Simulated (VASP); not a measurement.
# Ge3Bi4O12 (I-43d) in VASP: further runs

One crystal, Ge3Bi4O12, is run at these levels: PBEsol, LDA; tasks: band structure.

Everything below comes from runs of VASP 6.6.1. Logs are shortened: lines on timing, memory, paths and dates and some standing lists are left out, and cuts for length are marked.

## Step 1: The structure

It takes space group I-43d (No. 220, cubic). Conventional cell: a = 10.485 Å, b = 10.485 Å, c = 10.485 Å, α = 90.00°, β = 90.00°, γ = 90.00°. Around Ge (site symmetry -4) lie 4 O at 1.76 Å. Bi (site symmetry 3) is surrounded by 3 O at 2.20 Å. Around O (site symmetry 1) lie 1 Ge at 1.76 Å.

## Step 2: Band structure, PBEsol

File INCAR:

```
ALGO = Fast
EDIFF = 1E-6
ENCUT = 520
GGA = PS
ISIF = 2
ISMEAR = 0
KPAR = 8
LASPH = True
LCHARG = False
LREAL = False
LWAVE = False
NELM = 80
PREC = Accurate
SIGMA = 0.03
```

File KPOINTS:

```
k-points
0
Gamma
  4 4 4
```

File POSCAR:

```
Ge3Bi4O12                               
1.0
   -5.2427354887      5.2427354887      5.2427354887
    5.2427354887     -5.2427354887      5.2427354887
    5.2427354887      5.2427354887     -5.2427354887
  Ge              Bi              O             
     6     8    24
Direct
     0.2500000000000000    0.6250000000000000    0.3750000000000000
     0.3750000000000000    0.2500000000000000    0.6250000000000000
     0.7500000000000000    0.8750000000000000    0.1250000000000000
     0.1250000000000000    0.7500000000000000    0.8750000000000000
     0.6250000000000000    0.3750000000000000    0.2500000000000000
     0.8750000000000000    0.1250000000000000    0.7500000000000000
     0.1690909693018147    0.1690909693018147    0.1690909693018147
     0.8309090306981854    0.5000000000000000    1.0000000000000000
     0.5000000000000000    0.0000000000000000    0.3309090306981853
     1.0000000000000000    0.8309090306981854    0.5000000000000000
     0.3309090306981853    0.5000000000000000    1.0000000000000000
     0.6690909693018146    0.6690909693018146    0.6690909693018146
     0.0000000000000000    0.3309090306981853    0.5000000000000000
     0.5000000000000000    0.0000000000000000    0.8309090306981854
     0.4144009968487550    0.3626297432373932    0.1970107608261524
     0.6373702567626068    0.3343810175887664    0.0517712536113690
     0.6656189824112337    0.2173902360226027    0.3029892391738476
     0.7826097639773975    0.5855990031512449    0.4482287463886310
     0.0855990031512450    0.2826097639773973    0.9482287463886310
     0.8626297432373932    0.9144009968487551    0.6970107608261524
     0.8343810175887663    0.1373702567626069    0.5517712536113690
     0.7173902360226025    0.1656189824112336    0.8029892391738476
     0.1970107608261524    0.4144009968487550    0.3626297432373932
     0.0517712536113690    0.6373702567626068    0.3343810175887664
     0.3029892391738476    0.6656189824112337    0.2173902360226027
     0.4482287463886310    0.7826097639773975    0.5855990031512449
     0.9482287463886310    0.0855990031512450    0.2826097639773973
     0.6970107608261524    0.8626297432373932    0.9144009968487551
     0.5517712536113690    0.8343810175887663    0.1373702567626069
     0.8029892391738476    0.7173902360226025    0.1656189824112336
     0.5855990031512449    0.4482287463886310    0.7826097639773975
     0.3626297432373932    0.1970107608261524    0.4144009968487550
     0.3343810175887664    0.0517712536113690    0.6373702567626068
     0.2173902360226027    0.3029892391738476    0.6656189824112337
     0.9144009968487551    0.6970107608261524    0.8626297432373932
     0.1373702567626069    0.5517712536113690    0.8343810175887663
     0.1656189824112336    0.8029892391738476    0.7173902360226025
     0.2826097639773973    0.9482287463886310    0.0855990031512450
```

File KPOINTS_OPT:

```
explicit points
121
Reciprocal
 0.0000000000  0.0000000000  0.0000000000 1
 0.0263157895 -0.0263157895  0.0263157895 1
 0.0526315789 -0.0526315789  0.0526315789 1
 0.0789473684 -0.0789473684  0.0789473684 1
 0.1052631579 -0.1052631579  0.1052631579 1
 0.1315789474 -0.1315789474  0.1315789474 1
 0.1578947368 -0.1578947368  0.1578947368 1
 0.1842105263 -0.1842105263  0.1842105263 1
 0.2105263158 -0.2105263158  0.2105263158 1
 0.2368421053 -0.2368421053  0.2368421053 1
 0.2631578947 -0.2631578947  0.2631578947 1
 0.2894736842 -0.2894736842  0.2894736842 1
 0.3157894737 -0.3157894737  0.3157894737 1
 0.3421052632 -0.3421052632  0.3421052632 1
 0.3684210526 -0.3684210526  0.3684210526 1
 0.3947368421 -0.3947368421  0.3947368421 1
 0.4210526316 -0.4210526316  0.4210526316 1
 0.4473684211 -0.4473684211  0.4473684211 1
 0.4736842105 -0.4736842105  0.4736842105 1
 0.5000000000 -0.5000000000  0.5000000000 1
 0.5000000000 -0.5000000000  0.5000000000 1
 0.4736842105 -0.4736842105  0.5000000000 1
 0.4473684211 -0.4473684211  0.5000000000 1
 0.4210526316 -0.4210526316  0.5000000000 1
 0.3947368421 -0.3947368421  0.5000000000 1
 0.3684210526 -0.3684210526  0.5000000000 1
 0.3421052632 -0.3421052632  0.5000000000 1
 0.3157894737 -0.3157894737  0.5000000000 1
 0.2894736842 -0.2894736842  0.5000000000 1
 0.2631578947 -0.2631578947  0.5000000000 1
 0.2368421053 -0.2368421053  0.5000000000 1
 0.2105263158 -0.2105263158  0.5000000000 1
 0.1842105263 -0.1842105263  0.5000000000 1
 0.1578947368 -0.1578947368  0.5000000000 1
 0.1315789474 -0.1315789474  0.5000000000 1
 0.1052631579 -0.1052631579  0.5000000000 1
 0.0789473684 -0.0789473684  0.5000000000 1
 0.0526315789 -0.0526315789  0.5000000000 1
 0.0263157895 -0.0263157895  0.5000000000 1
 0.0000000000  0.0000000000  0.5000000000 1
 0.0000000000  0.0000000000  0.5000000000 1
 0.0000000000  0.0000000000  0.4736842105 1
 0.0000000000  0.0000000000  0.4473684211 1
 0.0000000000  0.0000000000  0.4210526316 1
 0.0000000000  0.0000000000  0.3947368421 1
 0.0000000000  0.0000000000  0.3684210526 1
 0.0000000000  0.0000000000  0.3421052632 1
 0.0000000000  0.0000000000  0.3157894737 1
 0.0000000000  0.0000000000  0.2894736842 1
 0.0000000000  0.0000000000  0.2631578947 1
 0.0000000000  0.0000000000  0.2368421053 1
 0.0000000000  0.0000000000  0.2105263158 1
 0.0000000000  0.0000000000  0.1842105263 1
 0.0000000000  0.0000000000  0.1578947368 1
 0.0000000000  0.0000000000  0.1315789474 1
 0.0000000000  0.0000000000  0.1052631579 1
 0.0000000000  0.0000000000  0.0789473684 1
 0.0000000000  0.0000000000  0.0526315789 1
 0.0000000000  0.0000000000  0.0263157895 1
 0.0000000000  0.0000000000  0.0000000000 1
 0.0000000000  0.0000000000  0.0000000000 1
 0.0131578947  0.0131578947  0.0131578947 1
 0.0263157895  0.0263157895  0.0263157895 1
 0.0394736842  0.0394736842  0.0394736842 1
 0.0526315789  0.0526315789  0.0526315789 1
 0.0657894737  0.0657894737  0.0657894737 1
 0.0789473684  0.0789473684  0.0789473684 1
 0.0921052632  0.0921052632  0.0921052632 1
 0.1052631579  0.1052631579  0.1052631579 1
 0.1184210526  0.1184210526  0.1184210526 1
 0.1315789474  0.1315789474  0.1315789474 1
 0.1447368421  0.1447368421  0.1447368421 1
 0.1578947368  0.1578947368  0.1578947368 1
 0.1710526316  0.1710526316  0.1710526316 1
 0.1842105263  0.1842105263  0.1842105263 1
 0.1973684211  0.1973684211  0.1973684211 1
 0.2105263158  0.2105263158  0.2105263158 1
 0.2236842105  0.2236842105  0.2236842105 1
 0.2368421053  0.2368421053  0.2368421053 1
 0.2500000000  0.2500000000  0.2500000000 1
 0.2500000000  0.2500000000  0.2500000000 1
 0.2631578947  0.2105263158  0.2631578947 1
 0.2763157895  0.1710526316  0.2763157895 1
 0.2894736842  0.1315789474  0.2894736842 1
 0.3026315789  0.0921052632  0.3026315789 1
 0.3157894737  0.0526315789  0.3157894737 1
 0.3289473684  0.0131578947  0.3289473684 1
 0.3421052632 -0.0263157895  0.3421052632 1
 0.3552631579 -0.0657894737  0.3552631579 1
 0.3684210526 -0.1052631579  0.3684210526 1
 0.3815789474 -0.1447368421  0.3815789474 1
 0.3947368421 -0.1842105263  0.3947368421 1
 0.4078947368 -0.2236842105  0.4078947368 1
 0.4210526316 -0.2631578947  0.4210526316 1
 0.4342105263 -0.3026315789  0.4342105263 1
 0.4473684211 -0.3421052632  0.4473684211 1
 0.4605263158 -0.3815789474  0.4605263158 1
 0.4736842105 -0.4210526316  0.4736842105 1
 0.4868421053 -0.4605263158  0.4868421053 1
 0.5000000000 -0.5000000000  0.5000000000 1
 0.2500000000  0.2500000000  0.2500000000 1
 0.2368421053  0.2368421053  0.2631578947 1
 0.2236842105  0.2236842105  0.2763157895 1
 0.2105263158  0.2105263158  0.2894736842 1
 0.1973684211  0.1973684211  0.3026315789 1
 0.1842105263  0.1842105263  0.3157894737 1
 0.1710526316  0.1710526316  0.3289473684 1
 0.1578947368  0.1578947368  0.3421052632 1
 0.1447368421  0.1447368421  0.3552631579 1
 0.1315789474  0.1315789474  0.3684210526 1
 0.1184210526  0.1184210526  0.3815789474 1
 0.1052631579  0.1052631579  0.3947368421 1
 0.0921052632  0.0921052632  0.4078947368 1
 0.0789473684  0.0789473684  0.4210526316 1
 0.0657894737  0.0657894737  0.4342105263 1
 0.0526315789  0.0526315789  0.4473684211 1
 0.0394736842  0.0394736842  0.4605263158 1
 0.0263157895  0.0263157895  0.4736842105 1
 0.0131578947  0.0131578947  0.4868421053 1
 0.0000000000  0.0000000000  0.5000000000 1
 0.0000000000  0.0000000000  0.0000000000 1
```

Potentials or basis: VASP PAW PBE potentials, release 64 (Ge_d, Bi_d, O).

On the command line:

```sh
$ cat potpaw_PBE.64/Ge_d/POTCAR potpaw_PBE.64/Bi_d/POTCAR potpaw_PBE.64/O/POTCAR > POTCAR
$ mpirun -np 8 vasp_std > vasp.out
```

OUTCAR:

```text
EDIFF = 1E-6
   ENCUT = 520
   GGA = PS
   ISIF = 2
   ISMEAR = 0
   LASPH = True
   LREAL = False
   NELM = 80
   PREC = Accurate

 ion  position               nearest neighbor table
   1  0.250  0.625  0.375-  24 1.76  25 1.76  26 1.76  23 1.76
   2  0.375  0.250  0.625-  33 1.76  31 1.76  34 1.76  32 1.76
   3  0.750  0.875  0.125-  29 1.76  27 1.76  30 1.76  28 1.76
   4  0.125  0.750  0.875-  36 1.76  37 1.76  38 1.76  35 1.76
   5  0.625  0.375  0.250-  16 1.76  17 1.76  18 1.76  15 1.76
   6  0.875  0.125  0.750-  21 1.76  19 1.76  22 1.76  20 1.76
   7  0.169  0.169  0.169-  23 2.20  32 2.20  15 2.20  19 2.56  38 2.56  27 2.56   9 3.90  11 3.90
                            13 3.90
   8  0.831  0.500  0.000-  30 2.20  31 2.20  16 2.20  35 2.56  22 2.56  24 2.56  10 3.90  12 3.90
                            14 3.90
   9  0.500  0.000  0.331-  38 2.20  17 2.20  29 2.20  32 2.56  25 2.56  21 2.56   7 3.90  13 3.90
                            11 3.90
  10  0.000  0.831  0.500-  37 2.20  18 2.20  24 2.20  20 2.56  30 2.56  33 2.56  12 3.90  14 3.90
                             8 3.90
  11  0.331  0.500  0.000-  25 2.20  19 2.20  36 2.20  15 2.56  34 2.56  29 2.56   7 3.90   9 3.90
                            13 3.90
  12  0.669  0.669  0.669-  28 2.20  35 2.20  20 2.20  18 2.56  26 2.56  31 2.56   8 3.90  10 3.90
[... 27 lines left out ...]
  37  0.166  0.803  0.717-   4 1.76  10 2.20  14 2.56
  38  0.283  0.948  0.086-   4 1.76   9 2.20   7 2.56

  LATTYP: Found a body centered cubic cell.
 ALAT       =    10.4854709774

  Lattice vectors:

 A1 = (  -5.2427354887,   5.2427354887,   5.2427354887)
 A2 = (   5.2427354887,  -5.2427354887,   5.2427354887)
 A3 = (   5.2427354887,   5.2427354887,  -5.2427354887)

Analysis of symmetry for initial positions (statically):
=====================================================================
 Subroutine PRICEL returns:
 Original cell was already a primitive cell.

 Routine SETGRP: Setting up the symmetry group for a
 body centered cubic supercell.

 Subroutine GETGRP returns: Found 24 space group operations
 (whereof  3 operations were pure point group operations)
 out of a pool of 48 trial point group operations.

The static configuration has the point symmetry C_3 .
 The point group associated with its full space group is T_d .

[... 185 lines left out ...]
   IALGO  =     68    algorithm
   IMIX   =      4    mixing-type and parameters
     AMIX     =   0.40;   BMIX     =  1.00
     AMIX_MAG =   1.60;   BMIX_MAG =  1.00
  volume/ion in A,a.u.               =      15.17       102.36
  Fermi-wavevector in a.u.,A,eV,Ry     =   1.383641  2.614702 26.047828  1.914461
  Thomas-Fermi vector in A             =   2.508220
   LORBIT       =      0    0 simple, 1 ext, 2 COOP (PROOUT), +10 PAW based schemes
   GGA     = PS    functional components
   LHFCALC =     F    Hartree Fock is set to
   AEXX    =    0.0000 exact exchange contribution
   IVDW    =     0    specifies the selected vdW correction
   LEPSILON=     F    determine dielectric tensor
   LRPA    =     F    only Hartree local field effects (RPA)
 non-spin polarized calculation
 RMM-DIIS sequential band-by-band and
 Gauss-broadening in eV      SIGMA  =   0.03
  energy-cutoff  :      520.00
  volume of cell :      576.41
 maximum number of plane-waves:     15587
 NGX is ok and might be reduce to    70
   NGX = 33   NGY = 33   NGZ = 33

 number of electron     348.0000059 magnetization

 Free energy of the ion-electron system (eV)
  ---------------------------------------------------
  ext. energy  EPLUGINS =         0.00000000
  ---------------------------------------------------
  free energy    TOTEN  =      -247.08556277 eV

  energy without entropy =     -247.08556277  energy(sigma->0) =     -247.08556277

 E-fermi :   3.8397     XC(G=0): -10.3161

 val. band max:        3.6355622247   @ k =   0.5000   0.5000   0.5000
 cond. band min:       7.2185558020   @ k =   0.5000   0.5000   0.2500
 fundamental gap:      3.5829935773
 Fermi energy:         3.8396625481

 k-point     1 :       0.0000    0.0000    0.0000
  band No.  band energies     occupation
      1     -19.9024      2.00000
      2     -19.8990      2.00000
      3     -19.8990      2.00000
      4     -19.8990      2.00000
      5     -19.8989      2.00000
      6     -19.8989      2.00000
[... 1501 lines left out ...]
    185       8.9048      0.00000
    186       8.9070      0.00000
 [bands above 186 left out]

------------------------ aborting loop because EDIFF is reached ----------------------------------------

  FORCE on cell =-STRESS in cart. coord.  units (eV):
  Direction    XX          YY          ZZ          XY          YZ          ZX
  --------------------------------------------------------------------------------------
  -------------------------------------------------------------------------------------
  Total        0.2816627      0.2816627      0.2816627      0.0000000     -0.0000000      0.0000000
  in kB        0.7828995      0.7828995      0.7828995      0.0000000     -0.0000000      0.0000000
  external PRESSURE =       0.7828995 kB  Pullay stress =       0.0000000 kB

 VOLUME and BASIS-vectors are now :
 -----------------------------------------------------------------------------
  energy-cutoff  :      520.00
  volume of cell :      576.41
      direct lattice vectors                 reciprocal lattice vectors
    -5.242735489  5.242735489  5.242735489     0.000000000  0.095370060  0.095370060
     5.242735489 -5.242735489  5.242735489     0.095370060  0.000000000  0.095370060
     5.242735489  5.242735489 -5.242735489     0.095370060  0.095370060  0.000000000

 POSITION                                       TOTAL-FORCE (eV/Angst)
 -----------------------------------------------------------------------------------
      3.93205      0.00000      2.62137         0.000000      0.000000      0.000000
      2.62137      3.93205      0.00000         0.000000      0.000000      0.000000
      1.31068      0.00000      7.86410         0.000000      0.000000      0.000000
      7.86410      1.31068      0.00000         0.000000      0.000000      0.000000
      0.00000      2.62137      3.93205         0.000000      0.000000      0.000000
      0.00000      7.86410      1.31068         0.000000      0.000000      0.000000
[... 30 lines left out ...]
      7.10265      0.41952      1.31707        -0.003353     -0.005409      0.002552
      3.93844     -3.04089      6.00419         0.002552      0.005409      0.003353
 -----------------------------------------------------------------------------------
    total drift:                                0.000006      0.000006      0.000005

  FREE ENERGIE OF THE ION-ELECTRON SYSTEM (eV)
  ---------------------------------------------------
  free  energy   TOTEN  =      -247.0855627698 eV

  energy  without entropy=     -247.0855627698  energy(sigma->0) =     -247.08556277
```

Run time: 47 min. Hardware: 8 MPI ranks of Intel Xeon 6975P-C (Granite Rapids), shared host; peak memory 1.4 GiB.

What came out:

- Free energy: -247.0856 eV
- Pressure: 0.1 GPa
- Largest force: 0.007 eV/Å
- Band gap on the k mesh: 3.58 eV, indirect (least direct gap 3.64 eV)
- Band gap along the path: 3.55 eV, indirect (least direct gap 3.59 eV)

Forces on the atoms (eV/Å):
```
Ge   0.000  0.000  0.000
Ge   0.000  0.000  0.000
Ge   0.000  0.000  0.000
Ge   0.000  0.000  0.000
Ge   0.000  0.000  0.000
Ge   0.000  0.000  0.000
Bi  -0.001 -0.001 -0.001
Bi  -0.001  0.001  0.001
Bi   0.001  0.001 -0.001
Bi   0.001 -0.001  0.001
Bi  -0.001  0.001  0.001
Bi  -0.001 -0.001 -0.001
Bi   0.001 -0.001  0.001
Bi   0.001  0.001 -0.001
O    0.003 -0.003 -0.005
O   -0.003 -0.003  0.005
O   -0.003  0.003 -0.005
O    0.003  0.003  0.005
O    0.003  0.003  0.005
O   -0.003  0.003 -0.005
O   -0.003 -0.003  0.005
O    0.003 -0.003 -0.005
O   -0.005  0.003 -0.003
O    0.005 -0.003 -0.003
O   -0.005 -0.003  0.003
O    0.005  0.003  0.003
O    0.005  0.003  0.003
O   -0.005 -0.003  0.003
O    0.005 -0.003 -0.003
O   -0.005  0.003 -0.003
O    0.003  0.005  0.003
O   -0.003 -0.005  0.003
O   -0.003  0.005 -0.003
O    0.003 -0.005 -0.003
O    0.003 -0.005 -0.003
O   -0.003  0.005 -0.003
O   -0.003 -0.005  0.003
O    0.003  0.005  0.003
```

Levels at the corners of the path, in eV from the valence-band top:
| point | band 171 | band 172 | band 173 | band 174 | band 175 | band 176 | band 177 | band 178 |
| --- | --- | --- | --- | --- | --- | --- | --- | --- |
| Γ | -0.34 | -0.08 | -0.08 | -0.08 | 3.89 | 3.89 | 3.89 | 4.09 |
| H | -0.47 | -0.47 | 0.00 | 0.00 | 3.78 | 3.78 | 3.78 | 3.78 |
| H | -0.47 | -0.47 | 0.00 | 0.00 | 3.78 | 3.78 | 3.78 | 3.78 |
| N | -0.27 | -0.27 | -0.11 | -0.11 | 3.71 | 3.71 | 3.94 | 3.94 |
| N | -0.27 | -0.27 | -0.11 | -0.11 | 3.71 | 3.71 | 3.94 | 3.94 |
| Γ | -0.34 | -0.08 | -0.08 | -0.08 | 3.89 | 3.89 | 3.89 | 4.09 |
| Γ | -0.34 | -0.08 | -0.08 | -0.08 | 3.89 | 3.89 | 3.89 | 4.09 |
| P | -0.23 | -0.23 | -0.23 | -0.23 | 3.93 | 3.93 | 3.93 | 3.93 |
| P | -0.23 | -0.23 | -0.23 | -0.23 | 3.93 | 3.93 | 3.93 | 3.93 |
| H | -0.47 | -0.47 | 0.00 | 0.00 | 3.78 | 3.78 | 3.78 | 3.78 |
| P | -0.23 | -0.23 | -0.23 | -0.23 | 3.93 | 3.93 | 3.93 | 3.93 |
| N | -0.27 | -0.27 | -0.11 | -0.11 | 3.71 | 3.71 | 3.94 | 3.94 |

Caveat: the PAW data sets were made with another functional, which shifts forces and pressure a little; spin-orbit coupling is left out, which as a rule narrows the gap of such compounds by several tenths of an eV.

(Continued in part 2 of 2.)
